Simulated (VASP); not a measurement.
A run of VASP 6.6.1:

The input INCAR:

```
SYSTEM = Al2W
  PREC = Accurate
  ENCUT = 520
  EDIFF = 1E-6
  ISMEAR = -1
  SIGMA = 0.1
  LREAL = .False.
  LASPH = .True.
  NELM = 100
  ALGO = Fast
  ISIF = 2
  LWAVE = .False.
  LCHARG = .False.
  GGA = PE
  NBANDS = 40
```

The input KPOINTS:

```
Automatic mesh
0
Gamma
  4 4 2
  0 0 0
```

File POSCAR:

```
Al2W
1.0
    4.7853428800      0.0000000000      0.0000000000
   -2.3926714400      4.1442285000      0.0000000000
    0.0000000000      0.0000000000      6.6657930000
W Al
3 6
Direct
    0.4884885570      0.4899679156      0.1659560985
   -0.0019109674      0.4990774519      0.8353013662
    0.5145567291      0.0071231594      0.5001281918
    0.8196728624      0.1540105716      0.1804334458
    0.6782398947      0.8527649959      0.8312652373
    0.8312531954      0.6465478436      0.4804115579
    0.1836945538      0.8466458835      0.1700292823
    0.3226639336      0.1730285866      0.8296771292
    0.1567454155      0.3531072189      0.4996230756
```

Potentials or basis: VASP PAW PBE potentials, release 64 (W_sv, Al).

Run with:

```sh
$ cat potpaw_PBE.64/W_sv/POTCAR potpaw_PBE.64/Al/POTCAR > POTCAR
$ mpirun -np 1 vasp_std > vasp.out
```

Hardware: 1 thread of Intel(R) Xeon(R) 6975P-C (Granite Rapids) (shared host).

Q: Estimate the wall time of this run.

A: Wall time 61 s on 1 thread of Intel(R) Xeon(R) 6975P-C (Granite Rapids) (shared host), peak memory 0.28 GiB. Counts: scf iterations 17, k points 20.
